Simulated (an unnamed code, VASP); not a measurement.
# Cross-check of Au (fcc) between VASP and the unnamed code

Aim: how closely do two programs agree when they are given the same cell, functional and k mesh? The cell is taken from a series of runs on this material, whose earlier steps may have relaxed, scaled, displaced or heated it; both programs get it as it stands.

Calculated with the unnamed code; plane waves, with VASP 6.6.1 beside it; PBE0.

### 1. Set-up

Symmetry: Fm-3m, No. 225, cubic system. The conventional cell has a = 4.158 Å, b = 4.158 Å, c = 4.158 Å, α = 90.00°, β = 90.00°, γ = 90.00°. Nearest to Au lie 12 Au at 2.94 Å.

Coordinates:

```xyz
1
Lattice="0.0000 2.0791 2.0791 2.0791 0.0000 2.0791 2.0791 2.0791 0.0000" Properties=species:S:1:pos:R:3 pbc="T T T"
Au    0.0000    0.0000    0.0000
```

### 2. VASP: single point, PBE0

A single point takes one fixed geometry, so differences don't come from the geometry; what else differs is listed under the comparison.

Lines of VASP's logs that name or quote its potential files are left out.

The run reads the wave functions of an earlier VASP run, which isn't shown here.

INCAR reads:

```
SYSTEM = Au
PREC = Accurate
ENCUT = 400
EDIFF = 1E-06
NELM = 100
ISMEAR = -1
SIGMA = 0.05
LREAL = .FALSE.
ALGO = Normal
LHFCALC = .TRUE.
AEXX = 0.25
GGA = PE
LASPH = .TRUE.
NBANDS = 11
PRECFOCK = Fast
LORBIT = 11
LWAVE = .FALSE.
LCHARG = .FALSE.
KPAR = 8
ISIF = 2
```

POSCAR reads:

```
Au
1.0
    0.0000000000      2.0790675416      2.0790675416
    2.0790675416      0.0000000000      2.0790675416
    2.0790675416      2.0790675416      0.0000000000
Au
1
Direct
    0.0000000000      0.0000000000      0.0000000000
```

KPOINTS reads:

```
Automatic mesh
0
Gamma
9 9 9
0 0 0
```

PAW data sets: Au (PBE family, release 64).

Started as:

```
$ mpirun -np 8 vasp_std
```

Numbers of over 12 decimals in the logs are rounded to 6 here.

The program printed:

```text
[banner, memory and clock lines left out]
running    8 mpi-ranks, on    1 nodes
 distrk:  each k-point on    1 cores,    8 groups
 distr:  one band on    1 cores,    1 groups

 POSCAR found type information on POSCAR Au
 POSCAR found :  1 types and       1 ions
|                                                                             |
|           W    W    AA    RRRRR   N    N  II  N    N   GGGG   !!!           |
|           W    W   A  A   R    R  NN   N  II  NN   N  G    G  !!!           |
|           W    W  A    A  R    R  N N  N  II  N N  N  G       !!!           |
|           W WW W  AAAAAA  RRRRR   N  N N  II  N  N N  G  GGG   !            |
|           WW  WW  A    A  R   R   N   NN  II  N   NN  G    G                |
|           W    W  A    A  R    R  N    N  II  N    N   GGGG   !!!           |
|                                                                             |
|     For optimal performance we recommend to set                             |
|       NCORE = 2 up to number-of-cores-per-socket                            |
|     NCORE specifies how many cores store one orbital (NPAR=cpu/NCORE).      |
|     This setting can greatly improve the performance of VASP for DFT.       |
|     The default, NCORE=1 might be grossly inefficient on modern             |
|     multi-core architectures or massively parallel machines. Do your        |
|     Unfortunately you need to use the default for GW and RPA                |
|     calculations (for HF NCORE is supported but not extensively tested      |
|     yet).                                                                   |
|                                                                             |

 LDA part: xc-table for (Slater+PW92), standard interpolation
 found WAVECAR, reading the header
 POSCAR, INCAR and KPOINTS ok, starting setup
 FFT: planning ... GRIDC
 FFT: planning ... GRID_SOFT
 FFT: planning ... GRID
 reading WAVECAR
 the WAVECAR file was read successfully
 initial charge from wavefunction
 entering main loop
       N       E                     dE             d eps       ncg     rms          rms(c)
DAV:   1    -0.365442419610E+01   -0.36544E+01   -0.52578E-01   785   0.431E+00    0.100E+00
DAV:   2    -0.365022622098E+01    0.41980E-02   -0.16930E-02   830   0.131E+00    0.692E-01
DAV:   3    -0.364761868027E+01    0.26075E-02   -0.93450E-03   833   0.888E-01    0.509E-01
DAV:   4    -0.364780059051E+01   -0.18191E-03   -0.14297E-03   854   0.305E-01    0.349E-01
DAV:   5    -0.364782126652E+01   -0.20676E-04   -0.48887E-05   842   0.422E-02    0.210E-01
DAV:   6    -0.364781167308E+01    0.95934E-05   -0.64587E-06   815   0.267E-02    0.120E-01
DAV:   7    -0.364780970284E+01    0.19702E-05   -0.25293E-06   532   0.154E-02    0.697E-02
DAV:   8    -0.364780933341E+01    0.36943E-06   -0.19320E-07   427   0.453E-03
   1 F= -.36478093E+01 E0= -.36475644E+01  d E =-.489793E-03
```

Parts of OUTCAR (step 2):

```text
ion  position               nearest neighbor table
   1  0.000  0.000  0.000-

  LATTYP: Found a face centered cubic cell.
 ALAT       =     4.1581350832

 Subroutine GETGRP returns: Found 48 space group operations
 (whereof 48 operations were pure point group operations)

The static configuration has the point symmetry O_h .

 Found     35 irreducible k-points:

   k-points           NKPTS =     35   k-points in BZ     NKDIM =    729   number of bands    NBANDS=     11

   dimension x,y,z NGX =    20 NGY =   20 NGZ =   20
   dimension x,y,z NGXF=    40 NGYF=   40 NGZF=   40

   ENCUT  =  400.0 eV  29.40 Ry    5.42 a.u.   4.79  4.79  4.79*2*pi/ulx,y,z

   NELECT =      11.0000    total number of electrons

 k-points in reciprocal lattice and weights: Automatic mesh
   0.00000000  0.00000000  0.00000000       0.001
   0.11111111  0.00000000  0.00000000       0.011
   0.22222222  0.00000000  0.00000000       0.011
   0.33333333  0.00000000  0.00000000       0.011
   0.44444444  0.00000000  0.00000000       0.011
   0.11111111  0.11111111  0.00000000       0.008
   0.22222222  0.11111111  0.00000000       0.033
   0.33333333  0.11111111  0.00000000       0.033
   0.44444444  0.11111111  0.00000000       0.033
[...]
-0.33333333  0.44444444  0.11111111       0.033
  -0.33333333  0.44444444  0.22222222       0.033

  exchange ACFDT corr.  =         0.00000000  see jH, gK, PRB 81, 115126

 average (electrostatic) potential at core
       1 -59.0334

 E-fermi :   8.7648

 k-point     1 :       0.0000    0.0000    0.0000
  band No.  band energies     occupation
    ...
      2       2.4399      2.00000
      3       2.4399      2.00000
      4       2.4399      2.00000
      5       3.8743      2.00000
      6       3.8743      2.00000
      7      24.3142      0.00000
      8      28.2149      0.00000
      9      28.2149      0.00000
     10      28.2149      0.00000
     11      32.8118      0.00000

 k-point     2 :       0.1111    0.0000    0.0000
  band No.  band energies     occupation
    ...
      2       2.3288      2.00000
      3       2.5764      2.00000
      4       2.5764      2.00000
      5       3.8302      2.00000
      6       3.8302      2.00000
      7      24.6633      0.00000
      8      25.9625      0.00000
      9      28.6648      0.00000
     10      28.6648      0.00000
     11      33.2162      0.00000

 k-point     3 :       0.2222    0.0000    0.0000
  band No.  band energies     occupation
    ...
      2       2.3332      2.00000
      3       2.7251      2.00000
      4       2.7251      2.00000
      5       3.9694      2.00000
      6       3.9694      2.00000
      7      21.6831      0.00000
      8      25.4043      0.00000
      9      29.4627      0.00000
     10      29.4627      0.00000
     11      31.3197      0.00000

  Total       -0.3451755     -0.3451755     -0.3451755      0.0000000      0.0000000     -0.0000000
  in kB      -30.7690931    -30.7690931    -30.7690931      0.0000000      0.0000000     -0.0000000
  external PRESSURE =     -30.7690931 kB  Pullay stress =       0.0000000 kB

  energy-cutoff  :      400.00
  volume of cell :       17.97
      direct lattice vectors                 reciprocal lattice vectors
     0.000000000  2.079067542  2.079067542    -0.240492427  0.240492427  0.240492427
     2.079067542  0.000000000  2.079067542     0.240492427 -0.240492427  0.240492427
     2.079067542  2.079067542  0.000000000     0.240492427  0.240492427 -0.240492427

 POSITION                                       TOTAL-FORCE (eV/Angst)
 -----------------------------------------------------------------------------------
      0.00000      0.00000      0.00000         0.000000      0.000000     -0.000000
 -----------------------------------------------------------------------------------
    total drift:                                0.000000      0.000000     -0.000000

  FREE ENERGIE OF THE ION-ELECTRON SYSTEM (eV)
  ---------------------------------------------------
  free  energy   TOTEN  =        -3.6478093334 eV

  energy  without entropy=       -3.6473195408  energy(sigma->0) =       -3.64756444

 total charge
# of ion       s       p       d       tot
------------------------------------------
    1        0.517   0.296   8.843   9.656

[... 3 further parts left out ...]
```

The run ends at a pressure of -3.08 GPa.

### 3. The unnamed code: single point, PBE0

The unnamed code runs on its default PAW (the set named soft_2) files.

The same cell, functional, mesh and smearing now go to the unnamed code.

input.yaml reads:

```yaml
crystal:
  lattice:
    - [0.0, 2.0790675416, 2.0790675416]
    - [2.0790675416, 0.0, 2.0790675416]
    - [2.0790675416, 2.0790675416, 0.0]
  atoms:
    - { symbol: Au, position: [0.0, 0.0, 0.0] }
basis:
  ecutwfc: 420
  xc_grid: 2
hamiltonian:
  xc: pbe0
kpoints:
  mp_grid: { grid: [9, 9, 9] }
scf:
  occupations: { method: fermi_dirac, width: 0.05 }
  max_iter: 150
output:
  forces: true
  stress: true
checkpoint:
  write: "../pbe0.run"
  compress: false
  write_wavefunctions: false
  write_every: 100000
```

Started as:

```
$ dft run input.yaml --threads 4 --pin off --max-ram 9420MiB --backend cpu --events-out ev --progress --plain --runs-dir out
```

The program printed:

```text
Warning: output.stress: scf.convergence.dr2_threshold = 1e-7 eV (the SCF's general default) is looser than the 1e-10 eV advised for a printed stress (1e-10 eV for each atom of the cell: 1). What an SCF threshold leaves in a stress goes as its square root, and in the free energy as the threshold itself, and one threshold admits the most on a small cell: [figures from the program's tests cut] Set scf.convergence.dr2_threshold to 1e-10 eV or tighter. The threshold is an SCF's pass mark: one that does not reach it within its budget of iterations ends unconverged, or closes short of it on a stop that the run arms, and scf.convergence.dr2_threshold's page says what that costs each kind of run
Warning: output.stress: scf.exx.energy_threshold = 1e-6 eV is looser than the 1e-8 eV advised for a stress under a hybrid functional (1e-8 eV for each atom of the cell: 1). Every SCF of the exchange loop can meet its threshold on dr2 while the loop round them stops early: no threshold on dr2 bounds what that leaves in the stress. Set scf.exx.energy_threshold to 1e-8 eV or tighter. The threshold is the loop's pass mark: a loop that does not reach it within its budget of cycles ends unconverged, and scf.exx.energy_threshold's page has the law
Engine: dft, aarch64-unknown-linux-gnu
Pseudopotentials: kind: paw
Pseudopotential: Au, paw, valence charge 19, recommended cutoff 420 eV (normal), Au.paw
Functional definition: PBE0
  parameter a = 0.25
  parameter kappa = 0.804
  parameter beta = 0.066725
  exchange = (1 - a)*pbe_x(kappa = kappa, mu = beta*pi^2/3) + a*exact_x
  correlation = pbe_c(beta = beta)
Crystal: 1 atoms, lattice volume = 17.974 Å³
Basis set: ecut = 420 eV, 339 PW (Γ), exchange–correlation on 40×40×40 points (8 copies of the dense FFT grid, shifted against one another)
Bands: 14, of which v1, the nominal top of the filled ones, is band 10 counted from 1 (9 counted from 0)
Symmetry: 48 space group operations
Space group: Fm-3m (ITA 225), of the structure as read, at distance tolerance 2.6e-5 Å
k-points: 35 of 729
Non-local potential: Au, projectors of the file, l = 0: 3, l = 1: 2, l = 2: 2, l = 3: 1
PAW form: soft (Blöchl's): semilocal exchange-correlation on the pseudo side does not see the compensation charge
PAW frozen core: Au, regenerated for the run's functional, and the local potential with it (the file was generated under x = pbe(κ = 0.804, μ = 0.219515), c = pbe(β = 0.066725))
PAW one-centre angular grid: Au, 590 points (default); XC on 64 Gauss nodes
Initial density: superposition of atomic densities (neutral atoms: chi_scale 0, normalization atom), corrected by the library's trained network
Initial wavefunctions: pseudopotential atomic-orbital guess
Functional: x = pbe(κ = 0.804, μ = 0.219515), c = pbe(β = 0.066725), warm-up for x = 0.75 pbe(κ = 0.804, μ = 0.219515) + 0.25 exact, c = pbe(β = 0.066725)
SCF iter   1: F=—  HF=-13149.354732 eV  |F-HF|=—  |Δ(HF+E_count)|=         —  Δρ=4.80e-3  dr2=3.10e-3  ethr=1.77e-3  ⟨swp⟩=8.0  Hψ=2132  notcnv=0
preconditioner: auto → none  [insulator: Δε(μ)=0.533 eV  Ē_g=15.476 eV  σ=0.050 eV  W_gap=0.75  n_scr=8 (ndim 8)  ℏωp=29.0 eV  f_vac=0.000  D(μ)=0.06/eV (n_scr^D=0)]
iter 2 solved again at ethr=1.57e-6 eV; its pass at ethr=1.63e-5 eV (dr2=2.98e-4 eV) is discarded
SCF iter   2: F=—  HF=-13149.354028 eV  |F-HF|=—  |Δ(HF+E_count)|=   7.04e-4  Δρ=1.37e-3  dr2=2.97e-4  ethr=1.57e-6  ⟨swp⟩=2.1  Hψ=2084  notcnv=0  defer=2
SCF iter   3: F=—  HF=-13149.353982 eV  |F-HF|=—  |Δ(HF+E_count)|=   4.63e-5  Δρ=5.97e-4  dr2=1.83e-5  ethr=1.56e-6  ⟨swp⟩=3.0  Hψ=975  notcnv=0  defer=1
SCF iter   4: F=—  HF=-13149.354010 eV  |F-HF|=—  |Δ(HF+E_count)|=   2.86e-5  Δρ=4.54e-5  dr2=9.11e-8  ethr=9.61e-8  ⟨swp⟩=2.0  Hψ=1759  notcnv=0  defer=1
SCF iter   5: F=-13149.354011 eV  HF=-13149.354011 eV  |F-HF|=2.00e-10  |Δ(HF+E_count)|=   2.29e-7  Δρ=2.91e-6  dr2=6.41e-10  ethr=4.79e-10  ⟨swp⟩=3.0  Hψ=1031  notcnv=0  defer=1
SCF 1 converged in 5 iterations: F = -13149.354011 eV  dr2 = 6.41e-10
  greatest PAW one-centre occupation: 1.000 electrons in one spin orbital (limit 2), on the Au atom at site 0 (counted from 0), in its partial waves of l = 0
Initial density: handed on by an earlier stage of this run
Initial wavefunctions: those handed on with the density
Functional: x = 0.75 pbe(κ = 0.804, μ = 0.219515) + 0.25 exact, c = pbe(β = 0.066725)
Frozen-core exchange: fock
iter 1 solved again at ethr=1.63e-4 eV; its pass at ethr=1.00e-1 eV (dr2=3.10e-2 eV) is discarded
SCF iter   1: F=—  HF=-13149.429933 eV  |F-HF|=—  |Δ(HF+E_count)|=         —  Δρ=1.30e-2  dr2=3.25e-2  ethr=1.63e-4  ⟨swp⟩=2.9  Hψ=2013  notcnv=0
preconditioner: auto → none  [insulator: Δε(μ)=1.121 eV  Ē_g=18.258 eV  σ=0.050 eV  W_gap=0.76  n_scr=8 (ndim 8)  ℏωp=29.0 eV  f_vac=0.000  D(μ)=0.06/eV (n_scr^D=0)]
SCF iter   2: F=—  HF=-13149.419166 eV  |F-HF|=—  |Δ(HF+E_count)|=   1.08e-2  Δρ=4.52e-3  dr2=2.62e-3  ethr=1.58e-4  ⟨swp⟩=3.0  Hψ=1185  notcnv=0
SCF iter   3: F=—  HF=-13149.418790 eV  |F-HF|=—  |Δ(HF+E_count)|=   3.76e-4  Δρ=1.92e-3  dr2=1.42e-3  ethr=7.95e-6  ⟨swp⟩=3.0  Hψ=944  notcnv=0
[...]
SCF iter   5: F=-13149.418802 eV  HF=-13149.418802 eV  |F-HF|=2.55e-8  |Δ(HF+E_count)|=   3.18e-7  Δρ=1.51e-5  dr2=3.01e-8  ethr=4.72e-9  ⟨swp⟩=3.1  Hψ=1114  notcnv=0  defer=1
SCF 2 converged in 5 iterations: F = -13149.418802 eV  dr2 = 3.01e-8
  greatest PAW one-centre occupation: 1.005 electrons in one spin orbital (limit 2), on the Au atom at site 0 (counted from 0), in its partial waves of l = 0
hybrid outer 1: dexx = +5.939e-3 eV, tail = 2.90e-3 eV
Frozen-core exchange: fock
SCF iter   1: F=—  HF=-13149.425820 eV  |F-HF|=—  |Δ(HF+E_count)|=         —  Δρ=1.94e-3  dr2=7.67e-4  ethr=7.63e-5  ⟨swp⟩=2.4  Hψ=1001  notcnv=0
preconditioner: auto → none  [insulator: Δε(μ)=1.087 eV  Ē_g=18.174 eV  σ=0.050 eV  W_gap=0.75  n_scr=8 (ndim 8)  ℏωp=29.0 eV  f_vac=0.000  D(μ)=0.06/eV (n_scr^D=0)]
SCF iter   2: F=—  HF=-13149.425563 eV  |F-HF|=—  |Δ(HF+E_count)|=   2.56e-4  Δρ=1.62e-4  dr2=3.21e-5  ethr=3.71e-6  ⟨swp⟩=3.0  Hψ=998  notcnv=0
SCF iter   3: F=-13149.425695 eV  HF=-13149.425710 eV  |F-HF|=1.51e-5  |Δ(HF+E_count)|=   1.47e-4  Δρ=3.08e-4  dr2=2.00e-5  ethr=6.96e-9  ⟨swp⟩=3.8  Hψ=1330  notcnv=0  defer=1
SCF 3 stopped early in 3 iterations: F = -13149.425695 eV  dr2 = 2.00e-5
hybrid outer 2: dexx = +1.758e-4 eV, tail = 4.24e-5 eV, Δε = 5.18e-2 eV (about 8.40e-3 eV left of the loop's levels)
Frozen-core exchange: fock
SCF iter   1: F=—  HF=-13149.425512 eV  |F-HF|=—  |Δ(HF+E_count)|=         —  Δρ=1.31e-4  dr2=8.47e-6  ethr=1.12e-6  ⟨swp⟩=2.4  Hψ=997  notcnv=0
preconditioner: auto → none  [insulator: Δε(μ)=1.084 eV  Ē_g=18.160 eV  σ=0.050 eV  W_gap=0.75  n_scr=8 (ndim 8)  ℏωp=29.0 eV  f_vac=0.000  D(μ)=0.06/eV (n_scr^D=0)]
SCF iter   2: F=—  HF=-13149.425511 eV  |F-HF|=—  |Δ(HF+E_count)|=   9.39e-7  Δρ=2.27e-5  dr2=5.90e-6  ethr=1.50e-8  ⟨swp⟩=3.0  Hψ=1001  notcnv=0
SCF iter   3: F=—  HF=-13149.425706 eV  |F-HF|=—  |Δ(HF+E_count)|=   1.95e-4  Δρ=6.34e-5  dr2=7.34e-7  ethr=1.98e-10  ⟨swp⟩=4.1  Hψ=1411  notcnv=0  defer=1
SCF iter   4: F=—  HF=-13149.425706 eV  |F-HF|=—  |Δ(HF+E_count)|=   2.22e-7  Δρ=7.55e-6  dr2=5.78e-8  ethr=1.98e-10  ⟨swp⟩=3.8  Hψ=1216  notcnv=0
SCF iter   5: F=—  HF=-13149.425706 eV  |F-HF|=—  |Δ(HF+E_count)|=   3.56e-7  Δρ=1.08e-5  dr2=1.99e-8  ethr=1.50e-11  ⟨swp⟩=4.1  Hψ=1389  notcnv=0  defer=1
SCF iter   6: F=-13149.425706 eV  HF=-13149.425706 eV  |F-HF|=1.09e-11  |Δ(HF+E_count)|=   5.93e-9  Δρ=5.67e-7  dr2=1.62e-9  ethr=1.50e-11  ⟨swp⟩=3.0  Hψ=1057  notcnv=0
SCF 4 converged in 6 iterations: F = -13149.425706 eV  dr2 = 1.62e-9
  Residual-converged pass: ⟨swp⟩=2.0  Hψ=793  notcnv=0  max |occ|·‖R‖ = 2.2e-6 eV (tolerance 2.4e-6 eV)  dr2=1.62e-9  dr2_onsite=2.70e-12  max |Δocc| = 1.6e-15
hybrid outer 3: dexx = +4.926e-7 eV, tail = 5.11e-9 eV, Δε = 8.60e-3 eV (about 1.96e-4 eV left of the loop's levels)
hybrid SCF converged: 3 outer / 14 inner (+5 warm-up), last move |dexx| = 4.93e-7 eV, tail = 5.11e-9 eV
Stability not checked: this state was not tested for a lower state beside it, because the functional holds exact exchange (a hybrid, or Hartree-Fock), whose exchange loop this test does not read (fock_operator; see scf.lower_state_search)
Free energy (F): -13149.425706 eV
Frozen-core exchange: fock
Harris-Foulkes:  -13149.425706 eV  (|F-HF|=1.09e-11)
Internal energy: -13149.425218 eV  (E = F + TS)
E sigma→0 (E₀):  -13149.425462 eV
Entropy (-TS):   -0.000488 eV (-0.488 meV/atom)
Fermi energy:    19.351644 eV
--- Per-component energies (eV) ---
  E_band       = -281.623344
  E_kinetic    = 604.961470
  E_local      = -1787.771870  (includes V_loc(G=0)·N_el)
  E_nonlocal   = 76.380624
  E_hartree    = 759.144325
  E_xc         = -175.431573
  E_vxc        = -211.506296  (∫ρ·V_xc dr)
  E_exx        = -78.855098  (= α·E_x^exact, valence–valence)
  E_paw        = -9680.062358  (= ΣΔE_a)
  E_vpaw       = -324.267006  (= ΣTr[D̂ρ^β])
  E_aug_tail   = 0.001395  (compensation charges beyond the density's cutoff)
  E_ewald      = -2865.871328
  E_core_change = -1.920805  (= ΣΔE_core)
  E_smearing   = -0.000488  (= −TS)
  E_closure    = 0.000000  (closes the sum)
  Σ components = -13149.425706   (vs F -13149.425706, Δ=0.00e0)
--- Forces (eV/Å), atoms counted from 1 ---
  atom   1  Au    -0.00000000     0.00000000     0.00000000
  max |Σ_I F_I| component: 3.70e-32 eV/Å
--- Stress (GPa, compression-positive) ---
       -3.065994       0.000000      -0.000000
       -0.000000      -3.065994       0.000000
        0.000000       0.000000      -3.065994
  P = ⅓ Tr σ = -3.0660 GPa (-30.660 kbar)
--- Band table (eV; the first three rows and the last of 35) ---
  k-point 0: bands = [... 6 lower, 13.0455, 13.0455, 14.4949, 14.4949, 34.7349, 38.6659]
  k-point 1: bands = [... 6 lower, 13.1826, 13.1826, 14.4493, 14.4493, 35.1056, 36.4612]
  k-point 2: bands = [... 6 lower, 13.3330, 13.3330, 14.5898, 14.5898, 32.2715, 35.8450]
  k-point 34: bands = [... 6 lower, 12.9280, 14.5466, 16.0001, 23.3596, 26.3695, 27.1192]
  guard bands above this table: 2 of the run's 14 bands. The solve was not asked for them (output.publish_guard_bands: true or output.eigenvalues: true publishes all)
```

Wall time 54 s (4 threads of Arm Neoverse V2, overloaded host); peak memory 1.3 GiB.

The column dr2 measures how far the density is from self-consistency, as an energy; F and HF (Harris–Foulkes) agree once it is small.

The run ends at a pressure of -3.07 GPa.

### 4. Side by side

Known differences besides the potentials themselves: exact exchange at q = 0 is treated differently, which shows on coarse meshes; VASP keeps PBE cores, the unnamed code makes them for the functional; the data sets hold 19 valence electrons in the unnamed code (on its default PAW (the set named soft_2) files) and 11 in VASP; the cutoff is 420 eV in the unnamed code and 400 eV in VASP; VASP takes a coarser grid for exact exchange (PRECFOCK = Fast). Total energies have different zeros and are not compared.

Both answers:

```csv
quantity,unnamed code,VASP,difference
pressure (GPa),-3.07,-3.08,+0.01
```

### 5. Summary of results

```json
{"difference in pressure (single point, PBE0)": "0.011 GPa"}
```

In words: The difference in pressure is 0.011 GPa (single point, PBE0), within the 1 GPa picked in this series as the mark of a large difference. The data sets hold unlike numbers of valence electrons (19 in the unnamed code and 11 in VASP), so part of the differences may come from the potentials. How closely two codes agree says nothing of how well the functional describes the real material.

[Lines on the potential files, build, host, timing and source positions are cut from VASP's logs without a mark.]

[Logs are printed without paths, hosts, clocks, repeated set-up lines and the standing remarks that a program may print on its own settings, such as how far it seeks lower states.]

[Hosts, paths, dates, database ids (printed as entryN), source tags and the programs' standing remarks are cut or masked in the printed files.]

[VASP runs that did not converge can be left out without a line of their own.]
